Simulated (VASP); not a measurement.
# Zr3Au (Pm-3n) in VASP: single point with PBE+D3(BJ)

Aim: the single point of Zr3Au with PBE+D3(BJ).

Everything below comes from runs of VASP 6.6.1. Logs are shortened: lines on timing, memory, paths and dates and some standing lists are left out, and cuts for length are marked.

## Step 1: The structure

It takes space group Pm-3n (No. 223, cubic). The conventional cell has a = 5.451 Å, b = 5.451 Å, c = 5.451 Å, α = 90.00°, β = 90.00°, γ = 90.00°. Zr (site symmetry -4m2) has 2 Zr at 2.73 Å and 4 Au at 3.05 Å as nearest neighbours. Au (site symmetry m-3) is surrounded by 12 Zr at 3.05 Å.

The cell comes from a database or a generator and needn't be the stable form of this composition.

## Step 2: Single point, PBE+D3(BJ)

Input file INCAR:

```
SYSTEM = Zr3Au
PREC = Accurate
ENCUT = 520
EDIFF = 1E-7
ISMEAR = 0
SIGMA = 0.1
LREAL = .False.
LASPH = .True.
NELM = 100
ALGO = Fast
ISIF = 2
LWAVE = .False.
LCHARG = .False.
GGA = PE
IVDW = 12
NBANDS = 57
```

Input file KPOINTS:

```
regular mesh
0
Gamma
  8 8 8
  0 0 0
```

Input file POSCAR:

```
Zr3Au
1.0
    5.4513971286      0.0000000000      0.0000000000
    0.0000000000      5.4513971286      0.0000000000
    0.0000000000      0.0000000000      5.4513971286
Zr Au
6 2
Direct
    0.5000000000      0.2500000000      0.0000000000
    0.5000000000      0.7500000000      0.0000000000
    0.2500000000      0.0000000000      0.5000000000
    0.7500000000      0.0000000000      0.5000000000
    0.0000000000      0.5000000000      0.2500000000
    0.0000000000      0.5000000000      0.7500000000
    0.5000000000      0.5000000000      0.5000000000
    0.0000000000      0.0000000000      0.0000000000
```

Potentials or basis: VASP PAW PBE potentials, release 64 (Zr_sv, Au).

Launch:

```console
cat potpaw_PBE.64/Zr_sv/POTCAR potpaw_PBE.64/Au/POTCAR > POTCAR
mpirun -np 1 vasp_std > vasp.out
```

OUTCAR:

```text
SYSTEM = Zr3Au
   PREC = Accurate
   ENCUT = 520
   EDIFF = 1E-7
   ISMEAR = 0
   LREAL = .False.
   LASPH = .True.
   NELM = 100
   ISIF = 2
   GGA = PE
   IVDW = 12
 IVDW          = 12

 ion  position               nearest neighbor table
   1  0.500  0.250  0.000-   2 2.73   2 2.73   8 3.05   7 3.05   7 3.05   8 3.05   4 3.34   3 3.34
                             4 3.34   5 3.34   6 3.34   5 3.34   6 3.34   3 3.34
   2  0.500  0.750  0.000-   1 2.73   1 2.73   8 3.05   7 3.05   7 3.05   8 3.05   4 3.34   3 3.34
                             4 3.34   5 3.34   6 3.34   5 3.34   6 3.34   3 3.34
   3  0.250  0.000  0.500-   4 2.73   4 2.73   8 3.05   8 3.05   7 3.05   7 3.05   1 3.34   1 3.34
                             2 3.34   5 3.34   5 3.34   6 3.34   6 3.34   2 3.34
   4  0.750  0.000  0.500-   3 2.73   3 2.73   8 3.05   8 3.05   7 3.05   7 3.05   1 3.34   1 3.34
                             2 3.34   5 3.34   5 3.34   6 3.34   6 3.34   2 3.34
   5  0.000  0.500  0.250-   6 2.73   6 2.73   8 3.05   7 3.05   8 3.05   7 3.05   3 3.34   4 3.34
                             3 3.34   4 3.34   1 3.34   1 3.34   2 3.34   2 3.34
   6  0.000  0.500  0.750-   5 2.73   5 2.73   8 3.05   7 3.05   8 3.05   7 3.05   3 3.34   4 3.34
                             3 3.34   4 3.34   1 3.34   1 3.34   2 3.34   2 3.34
   7  0.500  0.500  0.500-   1 3.05   2 3.05   3 3.05   4 3.05   5 3.05   6 3.05   1 3.05   2 3.05
                             3 3.05   4 3.05   5 3.05   6 3.05
   8  0.000  0.000  0.000-   1 3.05   2 3.05   3 3.05   4 3.05   5 3.05   6 3.05   3 3.05   4 3.05
                             5 3.05   6 3.05   1 3.05   2 3.05

  LATTYP: Found a simple cubic cell.
 ALAT       =     5.4513971286

  Lattice vectors:

 A1 = (   5.4513971286,   0.0000000000,   0.0000000000)
 A2 = (   0.0000000000,   5.4513971286,   0.0000000000)
 A3 = (   0.0000000000,   0.0000000000,   5.4513971286)

Analysis of symmetry for initial positions (statically):
=====================================================================
 Subroutine PRICEL returns:
 Original cell was already a primitive cell.

 Routine SETGRP: Setting up the symmetry group for a
 simple cubic supercell.

 Subroutine GETGRP returns: Found 48 space group operations
 (whereof 24 operations were pure point group operations)
 out of a pool of 48 trial point group operations.

The static configuration has the point symmetry T_h .
 The point group associated with its full space group is O_h .

Analysis of symmetry for dynamics (positions and initial velocities):
=====================================================================
 Subroutine PRICEL returns:
 Original cell was already a primitive cell.

 Routine SETGRP: Setting up the symmetry group for a
 simple cubic supercell.

 Subroutine GETGRP returns: Found 48 space group operations
 (whereof 24 operations were pure point group operations)
 out of a pool of 48 trial point group operations.

The dynamic configuration has the point symmetry T_h .
 The point group associated with its full space group is O_h .

 Subroutine INISYM returns: Found 48 space group operations
 (whereof 24 operations are pure point group operations),
 and found     1 'primitive' translations

----------------------------------------------------------------------------------------

                                     Primitive cell

  volume of cell :     162.0032

  direct lattice vectors                    reciprocal lattice vectors
     5.451397129  0.000000000  0.000000000     0.183439213  0.000000000  0.000000000
     0.000000000  5.451397129  0.000000000     0.000000000  0.183439213  0.000000000
     0.000000000  0.000000000  5.451397129     0.000000000  0.000000000  0.183439213

  length of vectors
     5.451397129  5.451397129  5.451397129     0.183439213  0.183439213  0.183439213

  position of ions in fractional coordinates (direct lattice)
     0.500000000  0.250000000  0.000000000
     0.500000000  0.750000000  0.000000000
     0.250000000  0.000000000  0.500000000
     0.750000000  0.000000000  0.500000000
     0.000000000  0.500000000  0.250000000
     0.000000000  0.500000000  0.750000000
     0.500000000  0.500000000  0.500000000
     0.000000000  0.000000000  0.000000000

  ion indices of the primitive-cell ions
   primitive index   ion index
                 1           1
                 2           2
                 3           3
                 4           4
                 5           5
                 6           6
                 7           7
                 8           8

----------------------------------------------------------------------------------------

 KPOINTS: regular mesh

Automatic generation of k-mesh.
 Grid dimensions read from file:
 generate k-points for:    8    8    8

 Generating k-lattice:

  Cartesian coordinates                     Fractional coordinates (reciprocal lattice)
     0.022929902  0.000000000  0.000000000     0.125000000  0.000000000  0.000000000
     0.000000000  0.022929902  0.000000000     0.000000000  0.125000000  0.000000000
     0.000000000  0.000000000  0.022929902     0.000000000  0.000000000  0.125000000

  Length of vectors
     0.022929902  0.022929902  0.022929902

  Shift w.r.t. Gamma in fractional coordinates (k-lattice)
     0.000000000  0.000000000  0.000000000

 Subroutine IBZKPT returns following result:
 ===========================================

 Found     35 irreducible k-points:

 Following reciprocal coordinates:
            Coordinates               Weight
  0.000000  0.000000  0.000000      1.000000
  0.125000  0.000000  0.000000      6.000000
  0.250000  0.000000  0.000000      6.000000
  0.375000  0.000000  0.000000      6.000000
  0.500000  0.000000  0.000000      3.000000
  0.125000  0.125000  0.000000     12.000000
[... 16 lines left out ...]
  0.375000  0.375000  0.125000     24.000000
  0.500000  0.375000  0.125000     24.000000
 [... further k-points ...]
   k-points           NKPTS =     35   k-points in BZ     NKDIM =     35   number of bands    NBANDS=     57
   number of dos      NEDOS =    301   number of ions     NIONS =      8
   total plane-waves  NPLWV =  74088
   dimension x,y,z NGX =    42 NGY =   42 NGZ =   42
   dimension x,y,z NGXF=    84 NGYF=   84 NGZF=   84
   ions per type =               6   2
   NGX,Y,Z   is equivalent  to a cutoff of  12.81, 12.81, 12.81 a.u.
   NGXF,Y,Z  is equivalent  to a cutoff of  25.62, 25.62, 25.62 a.u.
 SYSTEM =  Zr3Au
   PREC   = accura    normal or accurate (medium, high low for compatibility)
   ISTART =      0    job   : 0-new  1-cont  2-samecut
   ICHARG =      2    charge: 1-file 2-atom 10-const
   ISPIN  =      1    spin polarized calculation?
   LNONCOLLINEAR =      F non collinear calculations
   LSORBIT =      F    spin-orbit coupling
   LASPH  =      T    aspherical Exc in radial PAW
   ENCUT  =  520.0 eV  38.22 Ry    6.18 a.u.  10.14 10.14 10.14*2*pi/ulx,y,z
   NELM   =    100;   NELMIN=  2; NELMDL= -5     # of ELM steps
   EDIFF  = 0.1E-06   stopping-criterion for ELM
   LREAL  =      F    real-space projection
   EDIFFG = 0.1E-05   stopping-criterion for IOM
   NSW    =      0    number of steps for IOM
   IBRION =     -1    ionic relax: 0-MD 1-quasi-New 2-CG
   NFREE  =      0    steps in history (QN), initial steepest desc. (CG)
   ISIF   =      2    stress and relaxation
   ISYM   =      2    0-nonsym 1-usesym 2-fastsym
   POTIM  = 0.5000    time-step for ionic-motion
   TEBEG  =    0.0;   TEEND  =   0.0 temperature during run
   PSTRESS=    0.0 pullay stress
   NELECT =      94.0000    total number of electrons
   NUPDOWN=      -1.0000    fix difference up-down
   EMIN   =  10.00;   EMAX   =-10.00  energy-range for DOS
   EFERMI =   0.00;   METHOD = LEGACY
   ISMEAR =     0;   SIGMA  =   0.10  broadening in eV -4-tet -1-fermi 0-gaus
   EFERMI_NEDOS =   21; number of points for ismear=-14 and -15
   IALGO  =     68    algorithm
   IMIX   =      4    mixing-type and parameters
     AMIX     =   0.40;   BMIX     =  1.00
     AMIX_MAG =   1.60;   BMIX_MAG =  1.00
  volume/ion in A,a.u.               =      20.25       136.66
  Fermi-wavevector in a.u.,A,eV,Ry     =   1.365452  2.580329 25.367490  1.864458
  Thomas-Fermi vector in A             =   2.491679
   LORBIT       =      0    0 simple, 1 ext, 2 COOP (PROOUT), +10 PAW based schemes
   GGA     = PE    functional components
   LHFCALC =     F    Hartree Fock is set to
   AEXX    =    0.0000 exact exchange contribution
   IVDW    =    12    specifies the selected vdW correction
   LEPSILON=     F    determine dielectric tensor
   LRPA    =     F    only Hartree local field effects (RPA)
 non-spin polarized calculation
 RMM-DIIS sequential band-by-band and
 Gauss-broadening in eV      SIGMA  =   0.10
  energy-cutoff  :      520.00
  volume of cell :      162.00
 maximum number of plane-waves:      4388
 NGX is ok and might be reduce to    42
   NGX = 21   NGY = 21   NGZ = 21

 number of electron      93.9999999 magnetization

 Free energy of the ion-electron system (eV)
  ---------------------------------------------------
  ext. energy  EPLUGINS =         0.00000000
  ---------------------------------------------------
  free energy    TOTEN  =       -60.36899614 eV

  energy without entropy =      -60.32528243  energy(sigma->0) =      -60.34713929

 E-fermi :   9.6787     XC(G=0): -11.7443

 val. band max:        9.6759387848   @ k =   0.2500   0.2500   0.0000
 cond. band min:       9.6866420602   @ k =   0.5000   0.5000   0.1250
 fundamental gap:      0.0107032754
 Fermi energy:         9.6787058755

 k-point     1 :       0.0000    0.0000    0.0000
  band No.  band energies     occupation
      1     -38.7866      2.00000
      2     -38.6996      2.00000
      3     -38.6996      2.00000
      4     -38.4544      2.00000
      5     -38.4544      2.00000
      6     -38.4544      2.00000
[... 49 lines left out ...]
     56      13.2086      0.00000
     57      13.2090      0.00000

 k-point     2 :       0.1250    0.0000    0.0000
  band No.  band energies     occupation
      1     -38.7812      2.00000
      2     -38.7021      2.00000
      3     -38.6927      2.00000
      4     -38.4649      2.00000
      5     -38.4544      2.00000
      6     -38.4544      2.00000
[... 49 lines left out ...]
     56      13.1961      0.00000
     57      13.2682      0.00000

 k-point     3 :       0.2500    0.0000    0.0000
  band No.  band energies     occupation
      1     -38.7676      2.00000
      2     -38.7093      2.00000
      3     -38.6711      2.00000
      4     -38.4946      2.00000
      5     -38.4544      2.00000
      6     -38.4544      2.00000
[... 1194 lines left out ...]
      1     -38.7215      2.00000
      2     -38.6635      2.00000
      3     -38.6289      2.00000
      4     -38.5476      2.00000
      5     -38.5310      2.00000
      6     -38.4652      2.00000
[... 49 lines left out ...]
     56      12.0135      0.00000
     57      12.6279      0.00000

 k-point    24 :       0.5000    0.3750    0.1250
  band No.  band energies     occupation
      1     -38.7193      2.00000
      2     -38.6546      2.00000
      3     -38.5931      2.00000
      4     -38.5895      2.00000
      5     -38.5367      2.00000
      6     -38.4652      2.00000
[... 49 lines left out ...]
     56      11.8810      0.00000
     57      12.3372      0.00000

 [... further k-points ...]

------------------------ aborting loop because EDIFF is reached ----------------------------------------

 Edisp (eV)   -4.77501

 E8    (eV) :    -2.3833

  FORCE on cell =-STRESS in cart. coord.  units (eV):
  Direction    XX          YY          ZZ          XY          YZ          ZX
  --------------------------------------------------------------------------------------
  -------------------------------------------------------------------------------------
  Total      -0.02277    -0.02277    -0.02277     0.00000    -0.00000    -0.00000
  in kB      -0.22518    -0.22518    -0.22518     0.00000    -0.00000    -0.00000
  external pressure =       -0.23 kB  Pullay stress =        0.00 kB

 VOLUME and BASIS-vectors are now :
 -----------------------------------------------------------------------------
  energy-cutoff  :      520.00
  volume of cell :      162.00
      direct lattice vectors                 reciprocal lattice vectors
     5.451397129  0.000000000  0.000000000     0.183439213  0.000000000  0.000000000
     0.000000000  5.451397129  0.000000000     0.000000000  0.183439213  0.000000000
     0.000000000  0.000000000  5.451397129     0.000000000  0.000000000  0.183439213

 POSITION                                       TOTAL-FORCE (eV/Angst)
 -----------------------------------------------------------------------------------
      2.72570      1.36285      0.00000        -0.000000     -0.000000      0.000000
      2.72570      4.08855      0.00000         0.000000     -0.000000     -0.000000
      1.36285      0.00000      2.72570         0.000000      0.000000      0.000000
      4.08855      0.00000      2.72570        -0.000000     -0.000000     -0.000000
      0.00000      2.72570      1.36285         0.000000     -0.000000     -0.000000
      0.00000      2.72570      4.08855        -0.000000      0.000000     -0.000000
      2.72570      2.72570      2.72570        -0.000000     -0.000000     -0.000000
      0.00000      0.00000      0.00000        -0.000000     -0.000000     -0.000000
 -----------------------------------------------------------------------------------
    total drift:                                0.000000     -0.000000     -0.000000

  FREE ENERGIE OF THE ION-ELECTRON SYSTEM (eV)
  ---------------------------------------------------
  free  energy   TOTEN  =       -65.1440080232 eV

  energy  without entropy=      -65.1002943095  energy(sigma->0) =      -65.12215117
```

It took 9.5 min on 1 thread of Intel Xeon Platinum 8488C (Sapphire Rapids), shared host; peak memory 0.42 GiB.

What came out:

| Item | Value |
| --- | --- |
| Free energy | -65.1440 eV |
| Pressure | 0.0 GPa |
| Band gap on the k mesh | none (metal or under the smearing width) |
| Dispersion energy per atom | -0.597 eV |

Levels at points of the mesh, in eV from the Fermi level:
```tsv
k point	band 44	band 45	band 46	band 47	band 48	band 49	band 50	band 51
(0.00, 0.00, 0.00)	-1.12	-1.12	-0.57	-0.54	-0.54	-0.54	1.01	1.01
(0.50, 0.00, 0.00)	-0.83	0.19	0.19	0.24	0.24	0.46	0.46	0.61
(0.50, 0.50, 0.00)	-0.60	-0.48	-0.48	-0.04	0.05	1.05	1.05	1.88
(0.50, 0.50, 0.50)	-0.19	-0.19	-0.19	-0.19	-0.19	1.69	1.69	1.69
```

Caveat: pairwise dispersion overbinds metals, which lowers pressure and volume. The run has no spin-orbit coupling, so splittings on Au are missing.
